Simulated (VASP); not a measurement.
## KTaO₃ (cubic perovskite): computed properties

Computed with LDA (Ceperley-Alder, Perdew-Zunger), VASP's LDA PAW potentials (set 64) (plane waves; VASP 6.6.1).

* **space group**: Pm-3m (221)
* **cell**: a = b = c = 3.961 Å, α = β = γ = 90.00°
* **volume per atom**: 12.42 Å^3/atom
* **band gap (over mesh and band path)**: 2.06 eV
* **smallest direct gap (over mesh and band path)**: 2.68 eV
* **band-edge character**: indirect, R to Γ
* **density**: 7.16 g/cm³
* **optical Γ-point spectrum (without LO–TO splitting)**: 101 (×3), 182 (×3), 244 (×3), 556 (×3) cm⁻¹

```
CELL_PARAMETERS angstrom
      3.96054     0.00000     0.00000
      0.00000     3.96054     0.00000
      0.00000     0.00000     3.96054
ATOMIC_POSITIONS crystal
  K  0.00000 0.00000 0.00000
  Ta 0.50000 0.50000 0.50000
  O  0.50000 0.00000 0.50000
  O  0.00000 0.50000 0.50000
  O  0.50000 0.50000 0.00000
```

Measured: gap 3.64 eV (computed value off by -1.58 eV), as given by Burak Himmetoglu et al., Journal of Physics Condensed Matter (2016), arXiv:1601.06205.  Unless said otherwise, spin-orbit coupling is left out, though it shifts the bands of the heavy elements here.

The compound is KTaO3 in the cubic perovskite structure. It was relaxed first. Symmetry was kept, so distortions that lower it aren't found.
